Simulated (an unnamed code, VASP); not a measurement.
# NbB2 in two plane-wave programs

One calculation is typed for both programs; each brings its own data sets. How far apart do they land? The structure shown comes from an earlier run, which isn't shown and may have moved the atoms alone.

Main program and level: unnamed code; plane waves, with VASP 6.6.1 beside it; PBEsol.

### Step 1. The structure

It takes space group P6/mmm (No. 191, hexagonal). The conventional cell has a = 3.097 Å, b = 3.097 Å, c = 3.315 Å, α = 90.00°, β = 90.00°, γ = 120.00°. Nearest to Nb lie 12 B at 2.44 Å. Nearest to B lie 3 B at 1.79 Å and 6 Nb at 2.44 Å. Farther neighbours are not listed.

### Step 2. The unnamed code: elastic constants, PBEsol

The unnamed code runs on its default PAW (the set named soft_2) files.

Elastic constants are differences of stresses under small strains, so they test the stress and the mesh.

Contents of input.yaml:

```yaml
crystal:
  lattice:
    - [3.097, 0.0, 0.0]
    - [-1.5485, 2.6820806755, 0.0]
    - [0.0, 0.0, 3.315]
  atoms:
    - { symbol: Nb, position: [0.0, 0.0, 0.0] }
    - { symbol: B, position: [0.3333333333, 0.6666666667, 0.5] }
    - { symbol: B, position: [0.6666666667, 0.3333333333, 0.5] }
kpoints:
  mp_grid: { grid: [21, 21, 16] }
hamiltonian:
  xc: pbesol
scf:
  occupations: { method: fermi_dirac, width: 0.15 }
output:
  forces: true
  stress: true
  eigenvalues: true
elastic:
  mode: relaxed_ion
  amplitude: 0.01
  stencil: two_point
```

On the command line:

```
dft run input.yaml --threads 8 --pin off --max-ram 14336MiB --backend cpu --events-out ev --progress --plain --runs-dir out
```

Numbers of over 12 decimals in the logs are rounded to 6 here.

Output:

```text
band count auto-derived: 15 (N_el = 19.0; filled up to band 10; 14 by the electrons, moments and atoms)
Engine: dft, aarch64-unknown-linux-gnu
Pseudopotentials: kind: paw
Pseudopotential: Nb, paw, valence charge 13, recommended cutoff 420 eV (normal), Nb.paw
Pseudopotential: B, paw, valence charge 3, recommended cutoff 420 eV (normal), B.paw
Functional definition: PBEsol
  exchange = pbesol_x
  correlation = pbesol_c
Crystal: 3 atoms, lattice volume = 27.536 Å³
Basis set: ecut = 420 eV, 551 PW (Γ), exchange–correlation on 48×48×48 points (8 copies of the dense FFT grid, shifted against one another)
Bands: 15, of which v1, the nominal top of the filled ones, is band 10 counted from 1 (9 counted from 0)
Symmetry: 24 space group operations
Space group: P6/mmm (ITA 191), of the structure as read, at distance tolerance 3.0e-5 Å
k-points: 432 of 7056
Non-local potential: Nb, projectors of the file, l = 0: 3, l = 1: 2, l = 2: 2, l = 3: 1
Non-local potential: B, projectors of the file, l = 0: 2, l = 1: 2, l = 2: 1
PAW form: soft (Blöchl's): semilocal exchange-correlation on the pseudo side does not see the compensation charge
PAW frozen core: Nb, regenerated for the run's functional, and the local potential with it (the file was generated under x = pbe(κ = 0.804, μ = 0.219515), c = pbe(β = 0.066725))
PAW frozen core: B, regenerated for the run's functional, and the local potential with it (the file was generated under x = pbe(κ = 0.804, μ = 0.219515), c = pbe(β = 0.066725))
PAW one-centre angular grid: Nb, 590 points (default); XC on 64 Gauss nodes
PAW one-centre angular grid: B, 110 points (default); XC on 64 Gauss nodes
Initial density: superposition of atomic densities (neutral atoms: chi_scale 0, normalization atom), corrected by the library's trained network
Initial wavefunctions: pseudopotential atomic-orbital guess
Functional: x = pbesol(κ = 0.804, μ = 0.123457), c = pbesol(β = 0.046)
SCF iter   1: F=—  HF=-4803.190297 eV  |F-HF|=—  |Δ(HF+E_count)|=         —  Δρ=4.54e-3  dr2=7.81e-3  ethr=1.77e-3  ⟨swp⟩=5.1  Hψ=33792  notcnv=0
preconditioner: auto → none  [metal: Δε(μ)=0.020 eV  Ē_g=10.159 eV  σ=0.150 eV  W_gap=0.03  n_scr=8 (ndim 8)  ℏωp=23.5 eV  f_vac=0.000  D(μ)=0.99/eV (n_scr^D=8)  sad-step TF]
SCF iter   2: F=—  HF=-4803.189186 eV  |F-HF|=—  |Δ(HF+E_count)|=   1.11e-3  Δρ=3.21e-3  dr2=4.65e-3  ethr=4.11e-5  ⟨swp⟩=1.1  Hψ=10084  notcnv=0
SCF iter   3: F=—  HF=-4803.187976 eV  |F-HF|=—  |Δ(HF+E_count)|=   1.21e-3  Δρ=7.44e-4  dr2=7.37e-5  ethr=2.45e-5  ⟨swp⟩=2.3  Hψ=8462  notcnv=0
SCF iter   4: F=—  HF=-4803.187949 eV  |F-HF|=—  |Δ(HF+E_count)|=   2.65e-5  Δρ=1.78e-4  dr2=3.33e-6  ethr=3.88e-7  ⟨swp⟩=2.0  Hψ=10642  notcnv=0
SCF iter   5: F=—  HF=-4803.187949 eV  |F-HF|=—  |Δ(HF+E_count)|=   1.45e-8  Δρ=2.26e-5  dr2=1.23e-7  ethr=1.75e-8  ⟨swp⟩=2.3  Hψ=10747  notcnv=0
SCF iter   6: F=—  HF=-4803.187949 eV  |F-HF|=—  |Δ(HF+E_count)|=   2.94e-7  Δρ=8.22e-6  dr2=9.31e-9  ethr=6.45e-10  ⟨swp⟩=2.9  Hψ=11098  notcnv=0
SCF iter   7: F=—  HF=-4803.187949 eV  |F-HF|=—  |Δ(HF+E_count)|=   4.08e-9  Δρ=6.30e-7  dr2=3.51e-11  ethr=4.90e-11  ⟨swp⟩=2.0  Hψ=10611  notcnv=0
SCF iter   8: F=—  HF=-4803.187949 eV  |F-HF|=—  |Δ(HF+E_count)|=  1.00e-11  Δρ=4.29e-8  dr2=1.66e-13  ethr=1.84e-13 (applied; sched 1.00e-12)  ⟨swp⟩=2.7  Hψ=10987  notcnv=0
SCF iter   9: F=-4803.187949 eV  HF=-4803.187949 eV  |F-HF|=0.00e0  |Δ(HF+E_count)|=  9.09e-13  Δρ=3.56e-9  dr2=8.01e-16  ethr=1.00e-12  ⟨swp⟩=3.7  Hψ=17455  notcnv=0
SCF 1 converged in 9 iterations: F = -4803.187949 eV  dr2 = 8.01e-16
  greatest PAW one-centre occupation: 0.998 electrons in one spin orbital (limit 2), on the Nb atom at site 0 (counted from 0), in its partial waves of l = 0
Crystal: 3 atoms, lattice volume = 27.260 Å³
Symmetry: 8 space group operations
k-points: 1089 of 7056
Initial density: handed on by an earlier stage of this run
Initial wavefunctions: pseudopotential atomic-orbital guess (no wavefunctions were taken with the density)
iter 1 solved again at ethr=3.37e-4 eV; its pass at ethr=3.10e-3 eV (dr2=6.40e-2 eV) is discarded
[...]
preconditioner: auto → none  [metal: Δε(μ)=0.004 eV  Ē_g=10.322 eV  σ=0.150 eV  W_gap=0.01  n_scr=8 (ndim 8)  ℏωp=23.6 eV  f_vac=0.000  D(μ)=0.98/eV (n_scr^D=8)]
[...]
SCF 17 converged in 8 iterations: F = -4803.185990 eV  dr2 = 3.71e-20
relax step   2: F+E_penalty+E_count = -4803.18599024 eV  Δ(F+E_penalty+E_count) = -3.382e-8 eV  max|allowed force component| = 7.329e-4 eV/Å  Δτ_max = 0.0000 Å  (8 SCF iters, accepted)
[...]
SCF 18 converged in 9 iterations: F = -4803.185990 eV  dr2 = 9.61e-22
relax step   3: F+E_penalty+E_count = -4803.18599026 eV  Δ(F+E_penalty+E_count) = -2.086e-8 eV  max|allowed force component| = 6.268e-6 eV/Å  Δτ_max = 0.0000 Å  (9 SCF iters, accepted)
[...]
SCF iter   3: F=—  HF=-4803.185990 eV  |F-HF|=—  |Δ(HF+E_count)|=  1.82e-12  Δρ=3.89e-8  dr2=1.53e-13  ethr=1.97e-15 (applied; sched 1.00e-12)  ⟨swp⟩=1.0  Hψ=27885  notcnv=0
iter 4 did not close the SCF: its close was put off for the readings that it lacked (scf_convergence_deferred on its scf_iter line)
SCF iter   4: F=-4803.185990 eV  HF=-4803.185990 eV  |F-HF|=9.09e-13  |Δ(HF+E_count)|=  9.09e-13  Δρ=2.40e-8  dr2=5.61e-14  ethr=8.05e-16 (applied; sched 1.00e-12)  ⟨swp⟩=1.0  Hψ=27885  notcnv=0
iter 5 did not close the SCF: its close was put off for the readings that it lacked (scf_convergence_deferred on its scf_iter line)
SCF iter   5: F=-4803.185990 eV  HF=-4803.185990 eV  |F-HF|=9.09e-13  |Δ(HF+E_count)|=  9.09e-13  Δρ=1.95e-8  dr2=3.71e-14  ethr=5.26e-16 (applied; sched 1.00e-12)  ⟨swp⟩=1.0  Hψ=27885  notcnv=0
iter 6 did not close the SCF: its close was put off for the readings that it lacked (scf_convergence_deferred on its scf_iter line)
SCF iter   6: F=-4803.185990 eV  HF=-4803.185990 eV  |F-HF|=1.82e-12  |Δ(HF+E_count)|=  9.09e-13  Δρ=1.52e-8  dr2=2.22e-14  ethr=5.26e-16 (applied; sched 1.00e-12)  ⟨swp⟩=1.0  Hψ=27885  notcnv=0
iter 7 did not close the SCF: its close was put off for the readings that it lacked (scf_convergence_deferred on its scf_iter line)
SCF iter   7: F=-4803.185990 eV  HF=-4803.185990 eV  |F-HF|=0.00e0  |Δ(HF+E_count)|=    0.00e0  Δρ=5.66e-9  dr2=2.96e-15  ethr=5.26e-16 (applied; sched 1.00e-12)  ⟨swp⟩=1.0  Hψ=27885  notcnv=0
SCF iter   8: F=-4803.185990 eV  HF=-4803.185990 eV  |F-HF|=0.00e0  |Δ(HF+E_count)|=    0.00e0  Δρ=2.11e-9  dr2=4.05e-16  ethr=1.00e-12  ⟨swp⟩=1.1  Hψ=63326  notcnv=0
SCF 19 converged in 8 iterations: F = -4803.185990 eV  dr2 = 4.05e-16
SCF converged after 9 iterations
Free energy (F): -4803.187949 eV
Harris-Foulkes:  -4803.187949 eV  (|F-HF|=0.00e0)
Internal energy: -4803.114313 eV  (E = F + TS)
E sigma→0 (E₀):  -4803.151131 eV
Entropy (-TS):   -0.073635 eV (-24.545 meV/atom)
Fermi energy:    18.467394 eV
--- Per-component energies (eV) ---
  E_band       = -18.442020
  E_kinetic    = 497.769241
  E_local      = -706.362493  (includes V_loc(G=0)·N_el)
  E_nonlocal   = 142.371063
  E_hartree    = 227.090031
  E_xc         = -241.432269
  E_vxc        = -292.658462  (∫ρ·V_xc dr)
  E_paw        = -3168.461115  (= ΣΔE_a)
  E_vpaw       = -113.741435  (= ΣTr[D̂ρ^β])
  E_aug_tail   = 0.000005  (compensation charges beyond the density's cutoff)
  E_ewald      = -1554.306908
  E_core_change = 0.218131  (= ΣΔE_core)
  E_smearing   = -0.073635  (= −TS)
  E_closure    = 0.000000  (closes the sum)
  Σ components = -4803.187949   (vs F -4803.187949, Δ=0.00e0)
--- Forces (eV/Å), atoms counted from 1 ---
  atom   1  Nb    -0.00000000    -0.00000000     0.00000000
  atom   2  B     -0.00000000     0.00000000     0.00000000
  atom   3  B      0.00000000    -0.00000000     0.00000000
  max |Σ_I F_I| component: 1.85e-17 eV/Å
--- Stress (GPa, compression-positive) ---
       -1.696612      -0.000000      -0.000000
        0.000000      -1.696612      -0.000000
       -0.000000      -0.000000      -3.275044
  P = ⅓ Tr σ = -2.2228 GPa (-22.228 kbar)
--- Band table (eV; the first three rows and the last of 432) ---
  k-point 0: bands = [... 6 lower, 14.1485, 14.1485, 15.3115, 19.7261, 19.7261, 21.6101, 21.6101, 22.7579, ... 1 higher]
  k-point 1: bands = [... 6 lower, 14.1924, 14.1924, 15.5747, 19.4602, 19.4602, 21.4688, 21.4688, 22.8480, ... 1 higher]
  k-point 2: bands = [... 6 lower, 14.3240, 14.3240, 16.0829, 18.8944, 18.8944, 21.0744, 21.0744, 22.8361, ... 1 higher]
  k-point 431: bands = [... 6 lower, 12.2855, 14.1439, 14.1439, 20.6960, 23.1126, 23.1126, 23.5607, 23.5607, ... 1 higher]
--- Elastic constants: 3 strain directions × 2 members + reference (group order 24) ---
  dense FFT box of the reference and of every strained cell: 24×24×24
  strains applied: 11, 33, 23; error gains: componentwise 1.00 (the most a stress slope's error grows in a printed constant), spectral 1.41 (1 for all six strains in a standard setting)
  C = ∂σ_k/∂η_j (tension-positive GPa; Voigt order 11 22 33 23 13 12):
       606.276    112.740    188.672      0.000     -0.000     -0.000
       112.740    606.276    188.672      0.000     -0.000     -0.000
       187.068    187.068    437.980     -0.000      0.000     -0.000
         0.000     -0.000     -0.000    228.995     -0.000      0.000
         0.000     -0.000     -0.000      0.000    228.995      0.000
         0.000     -0.000     -0.000      0.000      0.000    246.768
  reference stress σ⁰ (GPa):      1.697      1.697      3.275      0.000      0.000     -0.000
  C* (energy form; C + prestress term) asymmetry max|C*_kj − C*_jk| = 2.493e-2 GPa — a small one proves nothing (zero by symmetry where the batch's group is 432, −43m or m−3m); a large one is finite-difference/SCF noise where every solve meets its electron count
  moduli (Voigt/Reuss/Hill, GPa): K = 291.94/289.66/290.80   G = 218.42/208.26/213.34   E = 514.27   ν = 0.205
  mechanically stable: yes (min eigenvalue of sym C = 228.99 GPa)
  the stresses are not corrected for the forces that the relaxations left standing (`elastic.f_tol`)
  strain η (Voigt 11):  stress-route row diagonal C_11 = 606.28 GPa, energy-path curvature d²(F+E_count+ΔE)/dδ²/Ω₀ = 606.16 GPa
         δ    σ_11 (GPa)             F (eV)   n_scf  n_hpsi   n_pw
    -1.000e-2      -4.5674       -4803.1855408       8  252937    553   relax 3 steps, max|allowed force component| 5.17e-8 eV/Å
     1.000e-2       7.5581       -4803.1799349       8  253210    558   relax 3 steps, max|allowed force component| 1.83e-6 eV/Å
  strain η (Voigt 33):  stress-route row diagonal C_33 = 437.98 GPa, energy-path curvature d²(F+E_count+ΔE)/dδ²/Ω₀ = 437.94 GPa
         δ    σ_33 (GPa)             F (eV)   n_scf  n_hpsi   n_pw
    -1.000e-2      -1.2934       -4803.1897075       8  118016    551   relax 0 steps, max|allowed force component| 1.23e-16 eV/Å
     1.000e-2       7.4662       -4803.1786652       6   96141    563   relax 0 steps, max|allowed force component| 2.41e-16 eV/Å
  strain η (Voigt 23):  stress-route row diagonal C_44 = 228.99 GPa, energy-path curvature d²(F+E_count+ΔE)/dδ²/Ω₀ = 227.75 GPa
         δ    σ_23 (GPa)             F (eV)   n_scf  n_hpsi   n_pw
    -1.000e-2      -2.2899       -4803.1859903       8  432282    556   relax 3 steps, max|allowed force component| 6.27e-6 eV/Å
     1.000e-2       2.2899       -4803.1859903       8  432278    556   relax 3 steps, max|allowed force component| 6.27e-6 eV/Å
```

It took 69 s on 8 threads of Arm Neoverse V1, shared host; peak memory 1 GiB.

The column dr2 measures how far the density is from self-consistency, as an energy; F and HF (Harris–Foulkes) agree once it is small.

[end of part 1 of 2]

[Lines on the potential files, build, host, timing and source positions are cut from VASP's logs without a mark.]

[Logs are printed without paths, hosts, clocks, repeated set-up lines and the standing remarks that a program may print on its own settings, such as how far it seeks lower states.]

[Hosts, paths, dates, database ids (printed as entryN), source tags and the programs' standing remarks are cut or masked in the printed files.]

[VASP runs that did not converge can be left out without a line of their own.]
